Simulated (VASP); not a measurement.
# Sr2CoSeO2 (P4/mmm) in VASP: single point with PBEsol+U

Aim: the single point of Sr2CoSeO2 with PBEsol+U.

All numbers are computed with VASP 6.6.1; they aren't measurements. Logs are shortened: lines on timing, memory, paths and dates and some standing lists are left out, and cuts for length are marked.

## 1. The cell of the first run

Symmetry: P4/mmm, No. 123, tetragonal system. Conventional cell: a = 4.041 Å, b = 4.041 Å, c = 6.942 Å, α = 90.00°, β = 90.00°, γ = 90.00°. Within 3.7 Å of Sr (site symmetry 4mm) lie 4 O at 2.62 Å and 4 Co at 3.31 Å and 2 Sr at 3.33 to 3.62 Å and 4 Se at 3.38 Å. Co (site symmetry 4/mmm) has 4 O at 2.02 Å within 2.7 Å. Within 4.4 Å of Se (site symmetry 4/mmm) lie 8 Sr at 3.38 Å and 2 Co at 3.47 Å and 8 O at 4.02 Å and 4 Se at 4.04 Å. O (site symmetry mmm) has 2 Co at 2.02 Å and 4 Sr at 2.62 Å within 2.7 Å.

## 2. Single point, PBEsol+U, collinear spin, ferromagnetic start

File INCAR:

```
SYSTEM = Sr2CoSeO2
ALGO = Normal ; EDIFF = 1E-6
ENCUT = 520 ; GGA = PS
ISIF = 2 ; ISMEAR = -1
ISPIN = 2 ; LASPH = .TRUE.
LCHARG = .FALSE. ; LDAU = .TRUE.
LDAUJ = 0 0 0 0 ; LDAUL = -1 2 -1 -1
LDAUPRINT = 1 ; LDAUTYPE = 2
LDAUU = 0 4 0 0 ; LMAXMIX = 4
LORBIT = 11 ; LREAL = .FALSE.
LWAVE = .FALSE. ; MAGMOM = 0 0 2.5 0 0 0
NBANDS = 36 ; NELM = 150
PREC = Accurate ; SIGMA = 0.1
```

File KPOINTS:

```
k-points
0
G
  6 6 4
  0 0 0
```

File POSCAR:

```
Sr2CoSeO2
1.0
    4.0413100000      0.0000000000      0.0000000000
    0.0000000000      4.0413100000      0.0000000000
    0.0000000000      0.0000000000      6.9424300000
Sr Co Se O
2 1 1 2
Direct
    0.5000000000      0.5000000000      0.7396000000
    0.5000000000      0.5000000000      0.2604000000
    0.0000000000      0.0000000000      0.5000000000
    0.0000000000      0.0000000000      0.0000000000
    0.0000000000      0.5000000000      0.5000000000
    0.5000000000      0.0000000000      0.5000000000
```

Potentials or basis: VASP PAW PBE potentials, release 64 (Sr_sv, Co, Se, O).

The run is started by

```
$ cat potpaw_PBE.64/Sr_sv/POTCAR potpaw_PBE.64/Co/POTCAR potpaw_PBE.64/Se/POTCAR potpaw_PBE.64/O/POTCAR > POTCAR
$ mpirun -np 1 vasp_std > vasp.out
```

OUTCAR:

```text
SYSTEM = Sr2CoSeO2
   EDIFF = 1E-6
   ENCUT = 520
   GGA = PS
   ISIF = 2
   ISMEAR = -1
   ISPIN = 2
   LASPH = .TRUE.
   LORBIT = 11
   LREAL = .FALSE.
   NELM = 150
   PREC = Accurate

 ion  position               nearest neighbor table
   1  0.500  0.500  0.740-   5 2.62   6 2.62   6 2.62   5 2.62   3 3.31   3 3.31   3 3.31   3 3.31
                             2 3.33   4 3.38   4 3.38   4 3.38   4 3.38   2 3.62
   2  0.500  0.500  0.260-   5 2.62   6 2.62   6 2.62   5 2.62   3 3.31   3 3.31   3 3.31   3 3.31
                             1 3.33   4 3.38   4 3.38   4 3.38   4 3.38   1 3.62
   3  0.000  0.000  0.500-   5 2.02   6 2.02   5 2.02   6 2.02   1 3.31   2 3.31   1 3.31   1 3.31
                             2 3.31   2 3.31   1 3.31   2 3.31
   4  0.000  0.000  0.000-   1 3.38   2 3.38   1 3.38   2 3.38   1 3.38   2 3.38   1 3.38   2 3.38

   5  0.000  0.500  0.500-   3 2.02   3 2.02   1 2.62   2 2.62   1 2.62   2 2.62
   6  0.500  0.000  0.500-   3 2.02   3 2.02   1 2.62   1 2.62   2 2.62   2 2.62

  LATTYP: Found a simple tetragonal cell.
 ALAT       =     4.0413100000
 C/A-ratio  =     1.7178662364

  Lattice vectors:

 A1 = (   4.0413100000,   0.0000000000,   0.0000000000)
 A2 = (   0.0000000000,   4.0413100000,   0.0000000000)
 A3 = (   0.0000000000,   0.0000000000,   6.9424300000)

Analysis of symmetry for initial positions (statically):
=====================================================================
 Subroutine PRICEL returns:
 Original cell was already a primitive cell.

 Routine SETGRP: Setting up the symmetry group for a
 simple tetragonal supercell.

 Subroutine GETGRP returns: Found 16 space group operations
 (whereof 16 operations were pure point group operations)
 out of a pool of 16 trial point group operations.

The static configuration has the point symmetry D_4h.

Analysis of symmetry for dynamics (positions and initial velocities):
=====================================================================
 Subroutine PRICEL returns:
 Original cell was already a primitive cell.

 Routine SETGRP: Setting up the symmetry group for a
 simple tetragonal supercell.

 Subroutine GETGRP returns: Found 16 space group operations
 (whereof 16 operations were pure point group operations)
 out of a pool of 16 trial point group operations.

The dynamic configuration has the point symmetry D_4h.

Analysis of structural, dynamic, and magnetic symmetry:
=====================================================================
 Subroutine PRICEL returns:
 Original cell was already a primitive cell.

 Routine SETGRP: Setting up the symmetry group for a
 simple tetragonal supercell.

 Subroutine GETGRP returns: Found 16 space group operations
 (whereof 16 operations were pure point group operations)
 out of a pool of 16 trial point group operations.

The overall configuration has the point symmetry D_4h.

 Subroutine INISYM returns: Found 16 space group operations
 (whereof 16 operations are pure point group operations),
 and found     1 'primitive' translations

----------------------------------------------------------------------------------------

                                     Primitive cell

  volume of cell :     113.3851

  direct lattice vectors                    reciprocal lattice vectors
     4.041310000  0.000000000  0.000000000     0.247444517  0.000000000  0.000000000
     0.000000000  4.041310000  0.000000000     0.000000000  0.247444517  0.000000000
     0.000000000  0.000000000  6.942430000     0.000000000  0.000000000  0.144041784

  length of vectors
     4.041310000  4.041310000  6.942430000     0.247444517  0.247444517  0.144041784

  position of ions in fractional coordinates (direct lattice)
     0.500000000  0.500000000  0.739600000
     0.500000000  0.500000000  0.260400000
     0.000000000  0.000000000  0.500000000
     0.000000000  0.000000000  0.000000000
     0.000000000  0.500000000  0.500000000
[... 100 lines left out ...]
   IMIX   =      4    mixing-type and parameters
     AMIX     =   0.40;   BMIX     =  1.00
     AMIX_MAG =   1.60;   BMIX_MAG =  1.00
  volume/ion in A,a.u.               =      18.90       127.53
  Fermi-wavevector in a.u.,A,eV,Ry     =   1.220643  2.306682 20.272280  1.489971
  Thomas-Fermi vector in A             =   2.355854
   LORBIT       =     11    0 simple, 1 ext, 2 COOP (PROOUT), +10 PAW based schemes
 LDA+U is selected, type is set to LDAUTYPE =  2
   angular momentum for each species LDAUL =    -1    2   -1   -1
   U (eV)           for each species LDAUU =   0.0  4.0  0.0  0.0
   J (eV)           for each species LDAUJ =   0.0  0.0  0.0  0.0
   GGA     = PS    functional components
   LHFCALC =     F    Hartree Fock is set to
   AEXX    =    0.0000 exact exchange contribution
   IVDW    =     0    specifies the selected vdW correction
   LEPSILON=     F    determine dielectric tensor
   LRPA    =     F    only Hartree local field effects (RPA)
 spin polarized calculation
  energy-cutoff  :      520.00
  volume of cell :      113.39
 maximum number of plane-waves:      3078
   NGX = 15   NGY = 15   NGZ = 25

atom =   3  type =  2  l = 2

 onsite density matrix

spin component  1

  0.9786  0.0000  0.0000 -0.0000  0.0000
  0.0000  0.9645 -0.0000  0.0000  0.0000
  0.0000 -0.0000  0.9466 -0.0000  0.0000
 -0.0000  0.0000 -0.0000  0.9645  0.0000
  0.0000  0.0000  0.0000  0.0000  1.0321

spin component  2

  0.0787 -0.0000  0.0000  0.0000 -0.0000
 -0.0000  0.5384  0.0000  0.0000 -0.0000
  0.0000  0.0000  0.9053  0.0000  0.0000
  0.0000  0.0000  0.0000  0.5384  0.0000
 -0.0000 -0.0000  0.0000  0.0000  0.2267

 occupancies and eigenvectors

  o =  0.0787  v =  0.0000  0.0000  0.0000  0.0000  0.0000  1.0000  0.0000  0.0000  0.0000  0.0000      0.0000  0.0000  0.0000  0.0000  0.0000  0.0000  0.0000  0.0000  0.0000  0.0000
  o =  0.2267  v =  0.0000  0.0000  0.0000  0.0000  0.0000  0.0000 -0.0000  0.0000 -0.0000 -1.0000      0.0000  0.0000  0.0000  0.0000  0.0000  0.0000  0.0000  0.0000  0.0000  0.0000
  o =  0.5384  v =  0.0000  0.0000  0.0000  0.0000  0.0000  0.0000 -0.9999  0.0000  0.0113  0.0000      0.0000  0.0000  0.0000  0.0000  0.0000  0.0000  0.0000  0.0000  0.0000  0.0000
  o =  0.5384  v =  0.0000  0.0000  0.0000  0.0000  0.0000  0.0000  0.0113 -0.0000  0.9999 -0.0000      0.0000  0.0000  0.0000  0.0000  0.0000  0.0000  0.0000  0.0000  0.0000  0.0000
  o =  0.9053  v =  0.0000  0.0000  0.0000  0.0000  0.0000  0.0000 -0.0000 -1.0000 -0.0000 -0.0000      0.0000  0.0000  0.0000  0.0000  0.0000  0.0000  0.0000  0.0000  0.0000  0.0000
  o =  0.9466  v =  0.0000 -0.0000 -1.0000  0.0000  0.0000  0.0000  0.0000  0.0000  0.0000  0.0000      0.0000  0.0000  0.0000  0.0000  0.0000  0.0000  0.0000  0.0000  0.0000  0.0000
  o =  0.9645  v =  0.0000  0.0372  0.0000  0.9993 -0.0000  0.0000  0.0000  0.0000  0.0000  0.0000      0.0000  0.0000  0.0000  0.0000  0.0000  0.0000  0.0000  0.0000  0.0000  0.0000
  o =  0.9645  v =  0.0000 -0.9993  0.0000  0.0372  0.0000  0.0000  0.0000  0.0000  0.0000  0.0000      0.0000  0.0000  0.0000  0.0000  0.0000  0.0000  0.0000  0.0000  0.0000  0.0000
  o =  0.9786  v =  1.0000  0.0000  0.0000  0.0000  0.0000  0.0000  0.0000  0.0000  0.0000  0.0000      0.0000  0.0000  0.0000  0.0000  0.0000  0.0000  0.0000  0.0000  0.0000  0.0000
  o =  1.0321  v =  0.0000 -0.0000 -0.0000 -0.0000 -1.0000  0.0000  0.0000  0.0000  0.0000  0.0000      0.0000  0.0000  0.0000  0.0000  0.0000  0.0000  0.0000  0.0000  0.0000  0.0000

 number of electron      46.9999996 magnetization       2.9549785

 Free energy of the ion-electron system (eV)
  ---------------------------------------------------
  ext. energy  EPLUGINS =         0.00000000
  ---------------------------------------------------
  free energy    TOTEN  =       -34.22498618 eV

  energy without entropy =      -34.18021688  energy(sigma->0) =      -34.20260153

 E-fermi :   3.5173     XC(G=0): -10.0938

 val. band max:        3.2852639006   @ k =   0.1667   0.1667   0.0000
 cond. band min:       3.6051183973   @ k =   0.5000   0.5000   0.0000
 fundamental gap:      0.3198544968
 Fermi energy:         3.5173346467

 spin component 1

 k-point     1 :       0.0000    0.0000    0.0000
  band No.  band energies     occupation
      1     -31.0136      1.00000
      2     -30.9335      1.00000
      3     -15.5483      1.00000
      4     -14.2104      1.00000
      5     -13.0171      1.00000
      6     -13.0171      1.00000
[... 1817 lines left out ...]
     34       9.8865      0.00000
     35      10.3200      0.00000

 [... further k-points ...]

 [bands above 35 left out]

------------------------ aborting loop because EDIFF is reached ----------------------------------------

  FORCE on cell =-STRESS in cart. coord.  units (eV):
  Direction    XX          YY          ZZ          XY          YZ          ZX
  --------------------------------------------------------------------------------------
  -------------------------------------------------------------------------------------
  Total       -5.8125850     -5.8125850     -0.9019628      0.0000000      0.0000000      0.0000000
  in kB      -82.1342050    -82.1342050    -12.7451033      0.0000000      0.0000000      0.0000000
  external PRESSURE =     -59.0045044 kB  Pullay stress =       0.0000000 kB

 VOLUME and BASIS-vectors are now :
 -----------------------------------------------------------------------------
  energy-cutoff  :      520.00
  volume of cell :      113.39
      direct lattice vectors                 reciprocal lattice vectors
     4.041310000  0.000000000  0.000000000     0.247444517  0.000000000  0.000000000
     0.000000000  4.041310000  0.000000000     0.000000000  0.247444517  0.000000000
     0.000000000  0.000000000  6.942430000     0.000000000  0.000000000  0.144041784

 POSITION                                       TOTAL-FORCE (eV/Angst)
 -----------------------------------------------------------------------------------
      2.02066      2.02066      5.13462         0.000000      0.000000      0.111723
      2.02066      2.02066      1.80781        -0.000000      0.000000     -0.111723
      0.00000      0.00000      3.47121        -0.000000     -0.000000      0.000000
      0.00000      0.00000      0.00000        -0.000000     -0.000000      0.000000
      0.00000      2.02066      3.47121        -0.000000     -0.000000      0.000000
      2.02066      0.00000      3.47121        -0.000000     -0.000000      0.000000
 -----------------------------------------------------------------------------------
    total drift:                                0.000000      0.000000      0.000000

  FREE ENERGIE OF THE ION-ELECTRON SYSTEM (eV)
  ---------------------------------------------------
  free  energy   TOTEN  =       -34.2249861837 eV

  energy  without entropy=      -34.1802168751  energy(sigma->0) =      -34.20260153

 total charge

# of ion       s       p       d       tot
------------------------------------------
    1        2.006   5.751   0.215   7.971
    2        2.006   5.751   0.215   7.971
    3        0.353   0.390   7.148   7.891
    4        1.439   2.387   0.005   3.830
    5        1.548   3.413   0.000   4.961
    6        1.548   3.413   0.000   4.961
--------------------------------------------------
tot          8.900  21.105   7.582  37.587

 magnetization (x)

# of ion       s       p       d       tot
------------------------------------------
    1       -0.000  -0.001  -0.005  -0.006
    2       -0.000  -0.001  -0.005  -0.006
    3        0.014   0.017   2.597   2.628
    4       -0.001   0.005  -0.000   0.004
    5        0.010   0.156   0.000   0.166
    6        0.010   0.156   0.000   0.166
--------------------------------------------------
tot          0.033   0.333   2.588   2.953
```

Run time: 10 min. Hardware: 1 thread of AMD EPYC, shared host; peak memory 0.35 GiB.

Results:

- Free energy: -34.2250 eV
- Pressure: -5.9 GPa
- Largest force: 0.112 eV/Å
- Net moment: 2.95 μB per cell
- Site moments: Sr -0.01; Co +2.63; Se +0.00; O +0.17 μB
- Valence electrons inside the program's atomic spheres: Sr 7.97; Co 7.89; Se 3.83; O 4.96

Forces on the atoms (eV/Å):
```
Sr   0.000  0.000  0.112
Sr   0.000  0.000 -0.112
Co   0.000  0.000  0.000
Se   0.000  0.000  0.000
O    0.000  0.000  0.000
O    0.000  0.000  0.000
```

Stress tensor (GPa, compression positive):
```
-8.21  0.00  0.00
 0.00 -8.21  0.00
 0.00  0.00 -1.27
```

Levels at points of the mesh, in eV from the Fermi level:
Spin up:
```tsv
k point	band 22	band 23	band 24	band 25	band 26	band 27	band 28	band 29
(0.00, 0.00, 0.00)	-2.57	-1.47	-0.67	-0.67	1.39	2.13	2.82	5.32
(0.50, 0.00, 0.00)	-2.52	-2.46	-1.58	-0.60	3.11	3.73	4.08	4.73
(0.50, 0.50, 0.00)	-2.20	-2.09	-2.01	0.09	2.81	4.36	4.63	5.19
(0.00, 0.00, 0.50)	-2.53	-2.05	-0.75	-0.75	3.02	3.59	3.61	3.68
(0.50, 0.00, 0.50)	-2.74	-2.06	-1.02	-0.62	2.70	3.93	4.52	4.67
(0.50, 0.50, 0.50)	-2.18	-2.01	-0.97	0.09	2.11	3.05	4.79	4.79
```
Spin down:
| k point | band 20 | band 21 | band 22 | band 23 | band 24 | band 25 |
| --- | --- | --- | --- | --- | --- | --- |
| (0.00, 0.00, 0.00) | -0.66 | -0.66 | -0.54 | -0.54 | 0.56 | 1.06 |
| (0.50, 0.00, 0.00) | -1.55 | -0.65 | -0.60 | 0.46 | 1.54 | 1.60 |
| (0.50, 0.50, 0.00) | -1.76 | -1.74 | 0.50 | 0.50 | 1.71 | 2.94 |
| (0.00, 0.00, 0.50) | -0.80 | -0.80 | -0.48 | -0.48 | 0.56 | 1.06 |
| (0.50, 0.00, 0.50) | -0.99 | -0.65 | -0.24 | 0.46 | 1.54 | 1.78 |
| (0.50, 0.50, 0.50) | -1.74 | -0.28 | 0.51 | 0.51 | 1.84 | 2.09 |

Eigenvalues of the final occupation matrices:
```tsv
site	spin	trace	eigenvalues
site 3 d	1	4.89	0.95 0.96 0.96 0.98 1.03
site 3 d	2	2.29	0.08 0.23 0.54 0.54 0.91
```

Caveat: the cell stands under tension; the PAW data sets were made with another functional, which shifts forces and pressure a little; a cell with one magnetic atom can't hold antiferromagnetic order, which such compounds often take.
